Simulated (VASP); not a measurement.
# YbAg (P4/mmm) in VASP: further runs

The runs below take YbAg through single point, with PBEsol.

Program: VASP 6.6.1. These are calculated values, not measurements. Logs are shortened: lines on timing, memory, paths and dates and some standing lists are left out, and cuts for length are marked.

### 1 The cell of the first run

Symmetry: P4/mmm, No. 123, tetragonal system. The conventional cell has a = 3.587 Å, b = 3.587 Å, c = 3.679 Å, α = 90.00°, β = 90.00°, γ = 90.00°. Yb (site symmetry 4/mmm) has 8 Ag at 3.13 Å and 6 Yb at 3.59 to 3.68 Å within 4.1 Å. Ag (site symmetry 4/mmm) has 8 Yb at 3.13 Å and 6 Ag at 3.59 to 3.68 Å within 4.1 Å.

### 2 Single point, PBEsol

Contents of INCAR:

```
SYSTEM = YbAg
ALGO = Normal ; EDIFF = 1E-7
ENCUT = 520 ; GGA = PS
ISIF = 2 ; ISMEAR = -1
LASPH = .True. ; LCHARG = .False.
LREAL = .False. ; LWAVE = .False.
NBANDS = 24 ; NELM = 60
PREC = Accurate ; SIGMA = 0.1
```

Contents of KPOINTS:

```
k-points
0
Gamma
  9 9 9
  0 0 0
```

Contents of POSCAR:

```
YbAg
1.0
    3.5867325000      0.0000000000      0.0000000000
    0.0000000000      3.5867325000      0.0000000000
    0.0000000000      0.0000000000      3.6787000000
Yb Ag
1 1
Direct
    0.5000000000      0.5000000000      0.5000000000
    0.0000000000      0.0000000000      0.0000000000
```

Potentials or basis: VASP PAW PBE potentials, release 64 (Yb, Ag).

The run is started by

```bash
$ cat potpaw_PBE.64/Yb/POTCAR potpaw_PBE.64/Ag/POTCAR > POTCAR
$ mpirun -np 1 vasp_std > vasp.out
```

OUTCAR:

```text
SYSTEM = YbAg
   EDIFF = 1E-7
   ENCUT = 520
   GGA = PS
   ISIF = 2
   ISMEAR = -1
   LASPH = .True.
   LREAL = .False.
   NELM = 60
   PREC = Accurate

 ion  position               nearest neighbor table
   1  0.500  0.500  0.500-   2 3.13   2 3.13   2 3.13   2 3.13   2 3.13   2 3.13   2 3.13   2 3.13

   2  0.000  0.000  0.000-   1 3.13   1 3.13   1 3.13   1 3.13   1 3.13   1 3.13   1 3.13   1 3.13

  LATTYP: Found a simple tetragonal cell.
 ALAT       =     3.5867325000
 C/A-ratio  =     1.0256410256

  Lattice vectors:

 A1 = (   3.5867325000,   0.0000000000,   0.0000000000)
 A2 = (   0.0000000000,   3.5867325000,   0.0000000000)
 A3 = (   0.0000000000,   0.0000000000,   3.6787000000)

Analysis of symmetry for initial positions (statically):
=====================================================================
 Subroutine PRICEL returns:
 Original cell was already a primitive cell.

 Routine SETGRP: Setting up the symmetry group for a
 simple tetragonal supercell.

 Subroutine GETGRP returns: Found 16 space group operations
 (whereof 16 operations were pure point group operations)
 out of a pool of 16 trial point group operations.

The static configuration has the point symmetry D_4h.

Analysis of symmetry for dynamics (positions and initial velocities):
=====================================================================
 Subroutine PRICEL returns:
 Original cell was already a primitive cell.

 Routine SETGRP: Setting up the symmetry group for a
 simple tetragonal supercell.

 Subroutine GETGRP returns: Found 16 space group operations
 (whereof 16 operations were pure point group operations)
 out of a pool of 16 trial point group operations.

The dynamic configuration has the point symmetry D_4h.

 Subroutine INISYM returns: Found 16 space group operations
 (whereof 16 operations are pure point group operations),
 and found     1 'primitive' translations

----------------------------------------------------------------------------------------

                                     Primitive cell

  volume of cell :      47.3252

  direct lattice vectors                    reciprocal lattice vectors
     3.586732500  0.000000000  0.000000000     0.278805291  0.000000000  0.000000000
     0.000000000  3.586732500  0.000000000     0.000000000  0.278805291  0.000000000
     0.000000000  0.000000000  3.678700000     0.000000000  0.000000000  0.271835159

  length of vectors
     3.586732500  3.586732500  3.678700000     0.278805291  0.278805291  0.271835159

  position of ions in fractional coordinates (direct lattice)
     0.500000000  0.500000000  0.500000000
     0.000000000  0.000000000  0.000000000

  ion indices of the primitive-cell ions
   primitive index   ion index
                 1           1
                 2           2

----------------------------------------------------------------------------------------

 KPOINTS: k-points

Automatic generation of k-mesh.
 Grid dimensions read from file:
 generate k-points for:    9    9    9

 Generating k-lattice:

  Cartesian coordinates                     Fractional coordinates (reciprocal lattice)
     0.030978366  0.000000000  0.000000000     0.111111111  0.000000000  0.000000000
     0.000000000  0.030978366  0.000000000     0.000000000  0.111111111  0.000000000
     0.000000000  0.000000000  0.030203907     0.000000000  0.000000000  0.111111111

  Length of vectors
     0.030978366  0.030978366  0.030203907

  Shift w.r.t. Gamma in fractional coordinates (k-lattice)
     0.000000000  0.000000000  0.000000000

 Subroutine IBZKPT returns following result:
 ===========================================

 Found     75 irreducible k-points:

 Following reciprocal coordinates:
            Coordinates               Weight
  0.000000  0.000000  0.000000      1.000000
  0.111111  0.000000  0.000000      4.000000
  0.222222  0.000000  0.000000      4.000000
  0.333333  0.000000  0.000000      4.000000
  0.444444  0.000000  0.000000      4.000000
  0.111111  0.111111  0.000000      4.000000
[... 16 lines left out ...]
  0.333333  0.111111  0.111111     16.000000
  0.444444  0.111111  0.111111     16.000000
 [... further k-points ...]
   k-points           NKPTS =     75   k-points in BZ     NKDIM =     75   number of bands    NBANDS=     24
   number of dos      NEDOS =    301   number of ions     NIONS =      2
   total plane-waves  NPLWV =  21952
   dimension x,y,z NGX =    28 NGY =   28 NGZ =   28
   dimension x,y,z NGXF=    56 NGYF=   56 NGZF=   56
   ions per type =               1   1
   NGX,Y,Z   is equivalent  to a cutoff of  12.98, 12.98, 12.65 a.u.
   NGXF,Y,Z  is equivalent  to a cutoff of  25.96, 25.96, 25.31 a.u.
 SYSTEM =  YbAg
   PREC   = accura    normal or accurate (medium, high low for compatibility)
   ISTART =      0    job   : 0-new  1-cont  2-samecut
   ICHARG =      2    charge: 1-file 2-atom 10-const
   ISPIN  =      1    spin polarized calculation?
   LNONCOLLINEAR =      F non collinear calculations
   LSORBIT =      F    spin-orbit coupling
   LASPH  =      T    aspherical Exc in radial PAW
   ENCUT  =  520.0 eV  38.22 Ry    6.18 a.u.   6.67  6.67  6.84*2*pi/ulx,y,z
   NELM   =     60;   NELMIN=  2; NELMDL= -5     # of ELM steps
   EDIFF  = 0.1E-06   stopping-criterion for ELM
   LREAL  =      F    real-space projection
   EDIFFG = 0.1E-05   stopping-criterion for IOM
   NSW    =      0    number of steps for IOM
   IBRION =     -1    ionic relax: 0-MD 1-quasi-New 2-CG
   NFREE  =      0    steps in history (QN), initial steepest desc. (CG)
   ISIF   =      2    stress and relaxation
   ISYM   =      2    0-nonsym 1-usesym 2-fastsym
   POTIM  = 0.5000    time-step for ionic-motion
   TEBEG  =    0.0;   TEEND  =   0.0 temperature during run
   PSTRESS=    0.0 pullay stress
   NELECT =      35.0000    total number of electrons
   NUPDOWN=      -1.0000    fix difference up-down
   EMIN   =  10.00;   EMAX   =-10.00  energy-range for DOS
   EFERMI =   0.00;   METHOD = LEGACY
   ISMEAR =    -1;   SIGMA  =   0.10  broadening in eV -4-tet -1-fermi 0-gaus
   EFERMI_NEDOS =   21; number of points for ismear=-14 and -15
   IALGO  =     38    algorithm
   IMIX   =      4    mixing-type and parameters
     AMIX     =   0.40;   BMIX     =  1.00
     AMIX_MAG =   1.60;   BMIX_MAG =  1.00
  volume/ion in A,a.u.               =      23.66       159.68
  Fermi-wavevector in a.u.,A,eV,Ry     =   1.480472  2.797686 29.821195  2.191796
  Thomas-Fermi vector in A             =   2.594502
   LORBIT       =      0    0 simple, 1 ext, 2 COOP (PROOUT), +10 PAW based schemes
   GGA     = PS    functional components
   LHFCALC =     F    Hartree Fock is set to
   AEXX    =    0.0000 exact exchange contribution
   IVDW    =     0    specifies the selected vdW correction
   LEPSILON=     F    determine dielectric tensor
   LRPA    =     F    only Hartree local field effects (RPA)
 non-spin polarized calculation
  energy-cutoff  :      520.00
  volume of cell :       47.33
 maximum number of plane-waves:      1293
 NGX is ok and might be reduce to    28
   NGX = 13   NGY = 13   NGZ = 13

 number of electron      34.9999993 magnetization

 Free energy of the ion-electron system (eV)
  ---------------------------------------------------
  ext. energy  EPLUGINS =         0.00000000
  ---------------------------------------------------
  free energy    TOTEN  =        -7.90720853 eV

  energy without entropy =       -7.78189364  energy(sigma->0) =       -7.84455109

 E-fermi :   4.2807     XC(G=0): -11.1203

 val. band max:        4.2495934017   @ k =   0.3333   0.1111   0.1111
 cond. band min:       4.2963615919   @ k =   0.2222   0.1111   0.3333
 fundamental gap:      0.0467681902
 Fermi energy:         4.2806594124

 k-point     1 :       0.0000    0.0000    0.0000
  band No.  band energies     occupation
      1     -47.3697      2.00000
      2     -19.5894      2.00000
      3     -19.5715      2.00000
      4     -19.5715      2.00000
      5      -2.2087      2.00000
      6      -1.0588      2.00000
[... 16 lines left out ...]
     23      10.5141      0.00000
     24      10.6081      0.00000

 k-point     2 :       0.1111    0.0000    0.0000
  band No.  band energies     occupation
      1     -47.3686      2.00000
      2     -19.6036      2.00000
      3     -19.5870      2.00000
      4     -19.5692      2.00000
      5      -2.0118      2.00000
      6      -1.0333      2.00000
[... 16 lines left out ...]
     23      10.3607      0.00000
     24      11.5726      0.00000

 k-point     3 :       0.2222    0.0000    0.0000
  band No.  band energies     occupation
      1     -47.3660      2.00000
      2     -19.6836      2.00000
      3     -19.5809      2.00000
      4     -19.5632      2.00000
      5      -1.4599      2.00000
      6      -0.9679      2.00000
[... 16 lines left out ...]
     23      10.2855      0.00000
     24      12.9877      0.00000

 k-point     4 :       0.3333    0.0000    0.0000
  band No.  band energies     occupation
      1     -47.3630      2.00000
      2     -19.7729      2.00000
      3     -19.5740      2.00000
      4     -19.5564      2.00000
      5      -0.8954      2.00000
      6      -0.8530      2.00000
[... 16 lines left out ...]
     23      10.2007      0.00000
     24      14.4672      0.00000

 k-point     5 :       0.4444    0.0000    0.0000
  band No.  band energies     occupation
      1     -47.3610      2.00000
      2     -19.8301      2.00000
      3     -19.5695      2.00000
      4     -19.5519      2.00000
      5      -0.8406      2.00000
      6      -0.6539      2.00000
[... 451 lines left out ...]
 k-point    22 :       0.2222    0.1111    0.1111
  band No.  band energies     occupation
      1     -47.3643      2.00000
      2     -19.6779      2.00000
      3     -19.6026      2.00000
      4     -19.5918      2.00000
      5      -1.1890      2.00000
      6      -0.8730      2.00000
[... 16 lines left out ...]
     23      11.0177      0.00000
     24      12.5640      0.00000

 k-point    23 :       0.3333    0.1111    0.1111
  band No.  band energies     occupation
      1     -47.3613      2.00000
      2     -19.7655      2.00000
      3     -19.5947      2.00000
      4     -19.5842      2.00000
      5      -0.8158      2.00000
      6      -0.8022      2.00000
[... 16 lines left out ...]
     23      10.8237      0.00000
     24      13.3023      0.00000

 k-point    24 :       0.4444    0.1111    0.1111
  band No.  band energies     occupation
      1     -47.3593      2.00000
      2     -19.8218      2.00000
      3     -19.5895      2.00000
      4     -19.5792      2.00000
      5      -0.7697      2.00000
      6      -0.6927      2.00000
[... 16 lines left out ...]
     23      11.4162      0.00000
     24      13.9891      0.00000

 [... further k-points ...]

------------------------ aborting loop because EDIFF is reached ----------------------------------------

  FORCE on cell =-STRESS in cart. coord.  units (eV):
  Direction    XX          YY          ZZ          XY          YZ          ZX
  --------------------------------------------------------------------------------------
  -------------------------------------------------------------------------------------
  Total       -0.4428732     -0.4428732     -0.5895259      0.0000000      0.0000000     -0.0000000
  in kB      -14.9933137    -14.9933137    -19.9581894      0.0000000      0.0000000     -0.0000000
  external PRESSURE =     -16.6482722 kB  Pullay stress =       0.0000000 kB

 VOLUME and BASIS-vectors are now :
 -----------------------------------------------------------------------------
  energy-cutoff  :      520.00
  volume of cell :       47.33
      direct lattice vectors                 reciprocal lattice vectors
     3.586732500  0.000000000  0.000000000     0.278805291  0.000000000  0.000000000
     0.000000000  3.586732500  0.000000000     0.000000000  0.278805291  0.000000000
     0.000000000  0.000000000  3.678700000     0.000000000  0.000000000  0.271835159

 POSITION                                       TOTAL-FORCE (eV/Angst)
 -----------------------------------------------------------------------------------
      1.79337      1.79337      1.83935         0.000000      0.000000      0.000000
      0.00000      0.00000      0.00000         0.000000      0.000000      0.000000
 -----------------------------------------------------------------------------------
    total drift:                                0.000000      0.000000      0.000000

  FREE ENERGIE OF THE ION-ELECTRON SYSTEM (eV)
  ---------------------------------------------------
  free  energy   TOTEN  =        -7.9072085340 eV

  energy  without entropy=       -7.7818936434  energy(sigma->0) =       -7.84455109
```

Wall time 7.2 min (1 thread of Intel Xeon 8259CL, shared host); peak memory 0.24 GiB.

Results:

```yaml
Free_energy: -7.9072 eV
Pressure: -1.7 GPa
Band_gap_on_the_k_mesh: zero (an odd number of electrons rules out a gap without spin polarisation)
```

Levels at points of the mesh, in eV from the Fermi level:
| k point | band 14 | band 15 | band 16 | band 17 | band 18 | band 19 | band 20 | band 21 |
| --- | --- | --- | --- | --- | --- | --- | --- | --- |
| (0.00, 0.00, 0.00) | -0.49 | -0.48 | -0.48 | -0.44 | 1.71 | 1.76 | 5.77 | 6.11 |

Caveat: the PAW data sets were made with another functional, which shifts forces and pressure a little; spin-orbit coupling is left out, which moves the levels of the heavy elements. Spin polarisation is off, so any magnetic state and its effect on volume and gap are missing.

(Part 1 of 3 ends here.)
